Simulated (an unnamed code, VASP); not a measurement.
# Cross-check of ZnS between VASP and the unnamed code

Wanted: the spread between two codes on one cell, functional and k mesh. Of the first pair: The structure shown is the end of the unnamed-code relaxation below.

Calculated with the unnamed code; plane waves, with VASP 6.6.1 beside it; LDA.

**1. The starting structure**

Symmetry: Imm2, No. 44, orthorhombic system. Conventional cell: a = 3.633 Å, b = 3.745 Å, c = 5.392 Å, α = 90.00°, β = 90.00°, γ = 90.00°. S has 4 Zn at 2.28 to 2.29 Å nearest. Nearest to Zn lie 4 S at 2.28 to 2.29 Å. Farther neighbours and most contacts between anions are not listed.

**2. The unnamed code: relaxation, LDA**

The unnamed code runs on its PAW soft_1 files.

This run makes the geometry at which the two programs are then compared.

input.yaml

```yaml
crystal:
  lattice:
    - [-0.0395387254, 2.608445766, 2.6805067638]
    - [2.608445766, -0.0395387254, 2.6805067638]
    - [2.5689070406, 2.5689070406, 0.0]
  atoms:
    - { symbol: S, position: [0.0019221632, 0.0019221632, -0.0019221632] }
    - { symbol: Zn, position: [0.7480778368, 0.7480778368, 0.7519221632] }
  conventional_axes: [[0, 0, 1], [1, -1, 0], [1, 1, -1]]
kpoints:
  mp_grid: { grid: [12, 12, 12] }
hamiltonian:
  xc: lda
  pseudopotentials: { kind: paw, paw: { folder: soft_1 }, xc_functional: pbe }
scf:
  occupations: { method: fixed }
output:
  forces: true
  stress: true
  eigenvalues: true
relax:
  adjacent_minimum: "off"
  f_tol: 0.001
  max_steps: 60
  cell: { stress_tol: 0.01, fix: [a, angles] }
```

Command:

```bash
> dft run input.yaml --threads 4 --pin off --max-ram 10240MiB --backend cpu --events-out ev --progress --plain --runs-dir out
```

Numbers of over 12 decimals in the logs are rounded to 6 here.

Log:

```text
Engine: dft, aarch64-unknown-linux-gnu
Pseudopotentials: kind: paw
Pseudopotential: S, paw, valence charge 6, recommended cutoff 420 eV (normal), soft_1/S.paw
Pseudopotential: Zn, paw, valence charge 12, recommended cutoff 420 eV (normal), soft_1/Zn.paw
Functional definition: SPW92
  exchange = slater_x
  correlation = pw_c
Crystal: 2 atoms, lattice volume = 36.468 Å³
Basis set: ecut = 420 eV, 713 PW (Γ)
Bands: 13, of which v1, the nominal top of the filled ones, is band 9 counted from 1 (8 counted from 0)
Symmetry: 4 space group operations
Space group: Imm2 (ITA 44), of the structure as read, at distance tolerance 3.3e-5 Å
k-points: 280 of 1728 (time reversal used)
Non-local potential: S, projectors of the file, l = 0: 2, l = 1: 2, l = 2: 1
Non-local potential: Zn, projectors of the file, l = 0: 2, l = 1: 2, l = 2: 3, l = 3: 1
PAW form: soft (Blöchl's): semilocal exchange-correlation on the pseudo side does not see the compensation charge
PAW frozen core: S, regenerated for the run's functional, and the local potential with it (the file was generated under x = pbe(κ = 0.804, μ = 0.219515), c = pbe(β = 0.066725))
PAW frozen core: Zn, regenerated for the run's functional, and the local potential with it (the file was generated under x = pbe(κ = 0.804, μ = 0.219515), c = pbe(β = 0.066725))
PAW one-centre angular grid: S, 110 points (default); XC on 64 Gauss nodes
PAW one-centre angular grid: Zn, 590 points (default); XC on 64 Gauss nodes
Initial density: superposition of atomic densities (chi_scale 0.1, normalization cell, long waves kept (reshape's long-wave potential 0.00 eV rms))
Initial wavefunctions: pseudopotential atomic-orbital guess
Functional: x = slater, c = lda
SCF iter   1: F=—  HF=-4117.535949 eV  |F-HF|=—  |Δ(HF+E_count)|=         —  Δρ=3.83e-2  dr2=3.41e-1  ethr=3.10e-3  ⟨swp⟩=5.1  Hψ=21851  notcnv=0  defer=539
preconditioner: auto → none  [insulator: Δε(μ)=2.337 eV  Ē_g=12.873 eV  n_scr=14 (ndim 8)  ℏωp=26.1 eV  f_vac=0.000  ε∞_Penn≈5.1]
SCF iter   2: F=—  HF=-4117.446088 eV  |F-HF|=—  |Δ(HF+E_count)|=   8.99e-2  Δρ=1.47e-2  dr2=4.05e-2  ethr=1.90e-3  ⟨swp⟩=2.8  Hψ=8643  notcnv=0  defer=545
SCF iter   3: F=—  HF=-4117.435665 eV  |F-HF|=—  |Δ(HF+E_count)|=   1.04e-2  Δρ=9.89e-3  dr2=1.75e-2  ethr=2.25e-4  ⟨swp⟩=2.0  Hψ=6445  notcnv=0  defer=555
SCF iter   4: F=—  HF=-4117.430769 eV  |F-HF|=—  |Δ(HF+E_count)|=   4.90e-3  Δρ=2.42e-3  dr2=1.37e-3  ethr=9.70e-5  ⟨swp⟩=2.0  Hψ=8680  notcnv=0  defer=560
SCF iter   5: F=—  HF=-4117.430580 eV  |F-HF|=—  |Δ(HF+E_count)|=   1.89e-4  Δρ=6.29e-4  dr2=8.17e-5  ethr=7.59e-6  ⟨swp⟩=2.1  Hψ=6259  notcnv=0  defer=560
SCF iter   6: F=—  HF=-4117.430591 eV  |F-HF|=—  |Δ(HF+E_count)|=   1.10e-5  Δρ=1.45e-4  dr2=3.53e-6  ethr=4.54e-7  ⟨swp⟩=2.3  Hψ=6091  notcnv=0  defer=2
SCF iter   7: F=-4117.430591 eV  HF=-4117.430591 eV  |F-HF|=2.25e-8  |Δ(HF+E_count)|=   8.18e-7  Δρ=1.02e-5  dr2=3.66e-8  ethr=5.56e-10  ⟨swp⟩=7.1  Hψ=27189  notcnv=0
SCF 1 converged in 7 iterations: F = -4117.430591 eV  dr2 = 3.66e-8
  greatest PAW one-centre occupation: 0.983 electrons in one spin orbital (limit 2), on the Zn atom at site 1 (counted from 0), in its partial waves of l = 2
relax step   1: F+E_penalty+E_count = -4117.43059059 eV  Δ(F+E_penalty+E_count) = +0.000e0 eV  max|allowed force component| = 8.089e-2 eV/Å  Δτ_max = 0.0000 Å  P = +1.651 GPa  Ω = 36.468 Å³  fix = [a, alpha, beta, gamma]  reactions: a +4.054 GPa  (7 SCF iters, dr2 threshold 1.00e-7 eV, accepted)
[...]
relax step   2: F+E_penalty+E_count = -4117.43119133 eV  Δ(F+E_penalty+E_count) = -6.007e-4 eV  max|allowed force component| = 5.501e-2 eV/Å  Δτ_max = 0.0016 Å  P = +1.328 GPa  Ω = 36.588 Å³  energy of the carried Pulay correction = -4.599e-5 eV  fix = [a, alpha, beta, gamma]  reactions: a +3.667 GPa  (4 SCF iters, dr2 threshold 2.00e-7 eV, accepted)
[...]
relax step   3: F+E_penalty+E_count = -4117.43145877 eV  Δ(F+E_penalty+E_count) = -2.674e-4 eV  max|allowed force component| = 4.611e-3 eV/Å  Δτ_max = 0.0031 Å  P = +1.075 GPa  Ω = 36.679 Å³  energy of the carried Pulay correction = -8.083e-5 eV  fix = [a, alpha, beta, gamma]  reactions: a +3.216 GPa  (4 SCF iters, dr2 threshold 2.00e-7 eV, accepted)
[...]
relax step   4: F+E_penalty+E_count = -4117.43146203 eV  Δ(F+E_penalty+E_count) = -3.256e-6 eV  max|allowed force component| = 4.257e-4 eV/Å  Δτ_max = 0.0007 Å  P = +1.065 GPa  Ω = 36.683 Å³  energy of the carried Pulay correction = -8.230e-5 eV  fix = [a, alpha, beta, gamma]  reactions: a +3.202 GPa  (4 SCF iters, dr2 threshold 1.42e-9 eV, accepted)
[...]
relax step   5: F+E_penalty+E_count = -4117.43154818 eV  Δ(F+E_penalty+E_count) = -8.615e-5 eV  max|allowed force component| = 4.238e-4 eV/Å  Δτ_max = 0.0000 Å  P = +1.065 GPa  Ω = 36.683 Å³  fix = [a, alpha, beta, gamma]  reactions: a +3.201 GPa  stress off target by 6.55e-3 GPa on what of the cell is left free  SCF on the basis re-selected at this cell (its energy is not comparable with the rows above)  (8 SCF iters)
basis re-selected at this cell: Δ(F+E_penalty+E_count) = -8.615e-5 eV, ΔP = +0.000 GPa vs the last step (what re-selecting the basis moved, of the pressure what is left beyond the Pulay correction that the steps carried, after the strain that the cell walked since its last selection, with what the two solves' SCF thresholds leave and, on support functions, any second-order correction that the steps lacked; it is no m [...]
SCF converged after 8 iterations
Free energy (F): -4117.431548 eV
Harris-Foulkes:  -4117.431548 eV  (|F-HF|=9.09e-13)
Internal energy: -4117.431548 eV  (E = F + TS)
E sigma→0 (E₀):  -4117.431548 eV
Fermi energy:    6.613948 eV
--- Per-component energies (eV) ---
  E_band       = 10.826559
  E_kinetic    = 256.275400
  E_local      = -2224.325094  (includes V_loc(G=0)·N_el)
  E_nonlocal   = 857.409897
  E_hartree    = 844.868245
  E_xc         = -167.027290
  E_vxc        = -135.958189  (∫ρ·V_xc dr)
  E_paw        = -2401.909569  (= ΣΔE_a)
  E_vpaw       = -432.311701  (= ΣTr[D̂ρ^β])
  E_aug_tail   = -0.000247  (compensation charges beyond the density's cutoff)
  E_ewald      = -1284.433232
  E_core_change = 1.710341  (= ΣΔE_core)
  E_smearing   = -0.000000  (= −TS)
  E_closure    = -0.000000  (closes the sum)
  Σ components = -4117.431548   (vs F -4117.431548, Δ=0.00e0)
--- Forces (eV/Å), atoms counted from 1 ---
  atom   1  S     -0.00000000    -0.00000000    -0.00042401
  atom   2  Zn     0.00000000     0.00000000     0.00042364
  max |Σ_I F_I| component: 3.66e-7 eV/Å
--- Stress (GPa, compression-positive) ---
        1.597001       1.603552       0.000000
        1.603552       1.597001       0.000000
        0.000000       0.000000       0.002342
  P = ⅓ Tr σ = 1.0654 GPa (10.654 kbar)
--- Band table (eV; the first three rows and the last of 280) ---
  k-point 0: bands = [... 5 lower, 0.2495, 6.3776, 6.4256, 6.6139, 8.6303, 12.4296, 12.6528, 12.8726]
  k-point 1: bands = [... 5 lower, 0.2471, 5.8816, 6.3477, 6.3898, 9.1003, 12.5778, 12.6856, 12.8811]
  k-point 2: bands = [... 5 lower, 0.2424, 4.7141, 6.1493, 6.1551, 9.6906, 12.7405, 12.9313, 13.1727]
  k-point 279: bands = [... 5 lower, 0.4479, 1.3751, 3.9042, 4.2619, 9.5531, 10.6309, 17.4270, 18.7478]
--- Relaxed structure (4 steps of the walk, 4 accepted, 1 SCFs on fresh bases) ---
  F+E_penalty+E_count = -4117.43154818 eV   max|allowed force component| = 4.238e-4 eV/Å   (the final SCF, on the basis selected at the relaxed cell)
  cell:  # Å, volume = 36.6827 Å³
    - [-0.039590, 2.608497, 2.696191]
    - [2.608497, -0.039590, 2.696191]
    - [2.5689070406, 2.5689070406, 0.0]
  atoms:
    - { symbol: S, position: [0.00291423, 0.00291423, -0.00291423] }
    - { symbol: Zn, position: [0.747086, 0.747086, 0.752914] }
```

Run time: 22 s. Hardware: 4 threads of Arm Neoverse V1, shared host; peak memory 0.48 GiB.

The column dr2 measures how far the density is from self-consistency, as an energy; F and HF (Harris–Foulkes) agree once it is small.

**3. VASP: single point, LDA, cell relaxed in part, pair 1**

The same cell, functional (in two slightly different forms) and mesh now go to VASP, with its own data sets.

Lines of VASP's logs that name or quote its potential files are left out.

INCAR

```
SYSTEM = ZnS
PREC = Accurate
ENCUT = 500
EDIFF = 1E-06
NELM = 120
ISMEAR = 0
SIGMA = 0.01
LREAL = .FALSE.
ALGO = Normal
GGA = CA
NBANDS = 15
LORBIT = 11
LWAVE = .FALSE.
LCHARG = .FALSE.
ISIF = 2
LASPH = .TRUE.
GGA_COMPAT = .FALSE.
EFERMI = MIDGAP
KPAR = 2
```

POSCAR

```
ZnS
1.0
   -0.0395902210      2.6084972616      2.6961911530
    2.6084972616     -0.0395902210      2.6961911530
    2.5689070406      2.5689070406      0.0000000000
S Zn
1 1
Direct
    0.0029142271      0.0029142271      0.9970857729
    0.7470857729      0.7470857729      0.7529142271
```

KPOINTS

```
Automatic mesh
0
Gamma
12 12 12
0 0 0
```

Potentials, in the order of the species: S and Zn (LDA family, release 64).

Command:

```bash
> mpirun -np 2 vasp_std
```

Log:

```text
[banner, memory and clock lines left out]
running    2 mpi-ranks, on    1 nodes
 distrk:  each k-point on    1 cores,    2 groups
 distr:  one band on    1 cores,    1 groups

 POSCAR found type information on POSCAR S Zn
 POSCAR found :  2 types and       2 ions
 LDA part: xc-table for (Slater(with rela. corr.)+CA(PZ))
 , standard interpolation
 POSCAR, INCAR and KPOINTS ok, starting setup
 FFT: planning ... GRIDC
 FFT: planning ... GRID_SOFT
 FFT: planning ... GRID
 WAVECAR not read
 entering main loop
       N       E                     dE             d eps       ncg     rms          rms(c)
DAV:   1     0.812220682279E+02    0.81222E+02   -0.84701E+03  8400   0.140E+03
DAV:   2    -0.331244189264E+01   -0.84535E+02   -0.79270E+02  9331   0.269E+02
DAV:   3    -0.858355503629E+01   -0.52711E+01   -0.52436E+01 10598   0.642E+01
DAV:   4    -0.863859688506E+01   -0.55042E-01   -0.55024E-01 10108   0.681E+00
DAV:   5    -0.863921257249E+01   -0.61569E-03   -0.61567E-03 10857   0.699E-01    0.785E+00
DAV:   6    -0.823290122526E+01    0.40631E+00   -0.81435E-01 12672   0.342E+01    0.600E+00
DAV:   7    -0.820258831984E+01    0.30313E-01   -0.26228E-01 10367   0.552E+00    0.284E+00
DAV:   8    -0.819640641103E+01    0.61819E-02   -0.60490E-03 12691   0.140E+00    0.653E-01
DAV:   9    -0.819583555119E+01    0.57086E-03   -0.12920E-03  9737   0.276E-01    0.795E-02
DAV:  10    -0.819585002779E+01   -0.14477E-04   -0.93693E-05 10626   0.940E-02    0.292E-02
DAV:  11    -0.819584708551E+01    0.29423E-05   -0.11852E-05 13090   0.756E-02    0.549E-03
DAV:  12    -0.819584715518E+01   -0.69676E-07   -0.12273E-06  6451   0.151E-02
   1 F= -.81958472E+01 E0= -.81958472E+01  d E =0.000000E+00
```

From OUTCAR (step 3):

```text
ion  position               nearest neighbor table
   1  0.003  0.003  0.997-   2 2.28   2 2.28   2 2.29   2 2.29
   2  0.747  0.747  0.753-   1 2.28   1 2.28   1 2.29   1 2.29

  LATTYP: Found a body centered orthorhombic cell.
 ALAT       =     3.6329831773
 B/A-ratio  =     1.0308226186
 C/A-ratio  =     1.4842849644

 Subroutine GETGRP returns: Found  4 space group operations
 (whereof  4 operations were pure point group operations)

The static configuration has the point symmetry C_2v.

 Found    280 irreducible k-points:

   k-points           NKPTS =    280   k-points in BZ     NKDIM =    280   number of bands    NBANDS=     15

   dimension x,y,z NGX =    28 NGY =   28 NGZ =   28
   dimension x,y,z NGXF=    56 NGYF=   56 NGZF=   56

   ENCUT  =  500.0 eV  36.75 Ry    6.06 a.u.   6.84  6.84  6.62*2*pi/ulx,y,z

   NELECT =      18.0000    total number of electrons

 k-points in reciprocal lattice and weights: Automatic mesh
   0.00000000  0.00000000  0.00000000       0.001
   0.08333333 -0.00000000  0.00000000       0.002
   0.16666667 -0.00000000  0.00000000       0.002
   0.25000000 -0.00000000  0.00000000       0.002
   0.33333333 -0.00000000  0.00000000       0.002
   0.41666667 -0.00000000  0.00000000       0.002
   0.50000000 -0.00000000  0.00000000       0.001
   0.08333333  0.08333333  0.00000000       0.001
   0.16666667  0.08333333  0.00000000       0.002
[...]
0.25000000  0.25000000  0.50000000       0.001
  -0.25000000  0.25000000  0.50000000       0.001

 average (electrostatic) potential at core
       1 -88.6539       2 -36.9574

 E-fermi :   3.8113

 k-point     1 :       0.0000    0.0000    0.0000
  band No.  band energies     occupation
    ...
      5      -3.6133      2.00000
      6      -3.5967      2.00000
      7       2.5462      2.00000
      8       2.5925      2.00000
      9       2.7824      2.00000
     10       4.8402      0.00000
     11       8.6362      0.00000
     12       8.8623      0.00000
     13       9.0831      0.00000
     14      14.1292      0.00000
    ...

 k-point     2 :       0.0833   -0.0000    0.0000
  band No.  band energies     occupation
    ...
      5      -3.6142      2.00000
      6      -3.5981      2.00000
      7       1.9323      2.00000
      8       2.4796      2.00000
      9       2.7101      2.00000
     10       5.3412      0.00000
     11       8.6357      0.00000
     12       8.9542      0.00000
     13       9.2128      0.00000
     14      13.7909      0.00000
    ...

 k-point     3 :       0.1667   -0.0000    0.0000
  band No.  band energies     occupation
    ...
      5      -3.6146      2.00000
      6      -3.6001      2.00000
      7       0.7372      2.00000
      8       2.2677      2.00000
      9       2.5243      2.00000
     10       5.9962      0.00000
     11       8.8028      0.00000
     12       9.2402      0.00000
     13       9.5143      0.00000
     14      13.3544      0.00000
    ...

  Total        0.4187740      0.4187740      0.0554428      0.3667274      0.0000000      0.0000000
  in kB       18.2906417     18.2906417      2.4215554     16.0174215      0.0000000      0.0000000
  external PRESSURE =      13.0009463 kB  Pullay stress =       0.0000000 kB

  energy-cutoff  :      500.00
  volume of cell :       36.68
      direct lattice vectors                 reciprocal lattice vectors
    -0.039590221  2.608497262  2.696191153    -0.188815514  0.188815514  0.185446792
     2.608497262 -0.039590221  2.696191153     0.188815514 -0.188815514  0.185446792
     2.568907041  2.568907041  0.000000000     0.194635303  0.194635303 -0.185446792

 POSITION                                       TOTAL-FORCE (eV/Angst)
 -----------------------------------------------------------------------------------
      2.56891      2.56891      0.01571         0.000000      0.000000      0.000600
      3.85336      3.85336      4.02857        -0.000000     -0.000000     -0.000600
 -----------------------------------------------------------------------------------
    total drift:                                0.000001      0.000001     -0.000260

  FREE ENERGIE OF THE ION-ELECTRON SYSTEM (eV)
  ---------------------------------------------------
  free  energy   TOTEN  =        -8.1958471552 eV

  energy  without entropy=       -8.1958471552  energy(sigma->0) =       -8.19584716

 total charge
# of ion       s       p       d       tot
------------------------------------------
    1        1.312   2.450   0.000   3.762
    2        0.554   0.552   9.807  10.912
--------------------------------------------------
tot          1.866   3.002   9.807  14.674

[... 3 further parts left out ...]
```

The run ends at a pressure of 1.30 GPa, with forces up to 6.0e-4 eV/Å.

**4. Comparison**

Known differences besides the potentials themselves: the two LDA forms differ slightly; fixed occupations in the unnamed code, narrow Gaussian smearing in VASP; the cutoff is 420 eV in the unnamed code and 500 eV in VASP; VASP's log shows a relativistic correction to its local exchange, the unnamed code's none; the unnamed code's pressure holds a Pulay correction, VASP's none. Total energies have different zeros and are not compared.

Both answers:

| quantity | unnamed code | VASP | difference |
| --- | --- | --- | --- |
| pressure (GPa) | 1.07 | 1.30 | -0.23 |
| gap on the k mesh (eV) | 2.016 | 2.058 | -0.041 |

A gap on the mesh is an upper bound, since the band edges may lie between its points.

**5. The unnamed code: relaxation, LDA**

This run makes the geometry at which the two programs are then compared. The cell compared in this pair holds 37.00 Å³, against 36.68 Å³ for the pair before.

The structure compared here is the end of the unnamed-code relaxation.

input.yaml, the sections that differ from step 2:

```yaml
crystal:
  lattice:
    - [-0.0132417889, 2.6351159849, 2.6483577737]
    - [2.6351159849, -0.0132417889, 2.6483577737]
    - [2.621874196, 2.621874196, 0.0]
  atoms:
    - { symbol: S, position: [0.0, 0.0, 0.0] }
    - { symbol: Zn, position: [0.75, 0.75, 0.75] }
  conventional_axes: [[0, 0, 1], [1, -1, 0], [1, 1, -1]]
# kpoints, hamiltonian, scf, output, relax: as in step 2
```

Command:

```bash
> dft run input.yaml --threads 4 --pin off --max-ram 10240MiB --backend cpu --events-out ev --progress --plain --runs-dir out
```

Log:

```text
[...]
Crystal: 2 atoms, lattice volume = 36.779 Å³
Basis set: ecut = 420 eV, 725 PW (Γ)
Bands: 13, of which v1, the nominal top of the filled ones, is band 9 counted from 1 (8 counted from 0)
Symmetry: 4 space group operations
[...]
k-points: 280 of 1728 (time reversal used)
[...]
--- Relaxed structure (4 steps of the walk, 4 accepted, 1 SCFs on fresh bases) ---
[...]
cell:  # Å, volume = 36.9992 Å³
    - [-0.013114, 2.634989, 2.664496]
    - [2.634989, -0.013114, 2.664496]
    - [2.621874196, 2.621874196, 1.3395554008817165e-18]
  atoms:
    - { symbol: S, position: [0.000950607, 0.000950607, -0.000950607] }
    - { symbol: Zn, position: [0.749049, 0.749049, 0.750951] }
[key lines of the parts left out:]
SCF converged after 8 iterations
Free energy (F): -4117.441454 eV
Fermi energy:    6.398401 eV
P = ⅓ Tr σ = 0.3435 GPa (3.435 kbar)
```

It took 23 s on 4 threads of Arm Neoverse V1, shared host; peak memory 0.48 GiB.

**6. VASP: single point, LDA, cell relaxed in part, pair 2**

The same cell, functional (in two slightly different forms) and mesh now go to VASP, with its own data sets.

INCAR is that of step 3.

POSCAR

```
ZnS
1.0
   -0.0131143307      2.6349885267      2.6644962272
    2.6349885267     -0.0131143307      2.6644962272
    2.6218741960      2.6218741960      0.0000000000
S Zn
1 1
Direct
    0.0009506066      0.0009506066      0.9990493934
    0.7490493934      0.7490493934      0.7509506066
```

KPOINTS is that of step 3.

Command:

```bash
> mpirun -np 2 vasp_std
```

Log:

```text
[... set-up lines as in an earlier step ...]
 entering main loop
       N       E                     dE             d eps       ncg     rms          rms(c)
DAV:   1     0.808929850860E+02    0.80893E+02   -0.84758E+03  8416   0.141E+03
DAV:   2    -0.337439016575E+01   -0.84267E+02   -0.78842E+02  9317   0.266E+02
DAV:   3    -0.859179642354E+01   -0.52174E+01   -0.51910E+01 10437   0.637E+01
DAV:   4    -0.864515486936E+01   -0.53358E-01   -0.53340E-01 10059   0.668E+00
[...]
DAV:  10    -0.820630525803E+01   -0.15099E-04   -0.89564E-05 10689   0.910E-02    0.257E-02
DAV:  11    -0.820630214279E+01    0.31152E-05   -0.11239E-05 13118   0.736E-02    0.473E-03
DAV:  12    -0.820630224294E+01   -0.10015E-06   -0.11842E-06  6311   0.136E-02
   1 F= -.82063022E+01 E0= -.82063022E+01  d E =0.000000E+00
```

(Part 1 of 2 ends here.)

[Lines on the potential files, build, host, timing and source positions are cut from VASP's logs without a mark.]

[Logs are printed without paths, hosts, clocks, repeated set-up lines and the standing remarks that a program may print on its own settings, such as how far it seeks lower states.]

[Hosts, paths, dates, database ids (printed as entryN), source tags and the programs' standing remarks are cut or masked in the printed files.]

[VASP runs that did not converge can be left out without a line of their own.]
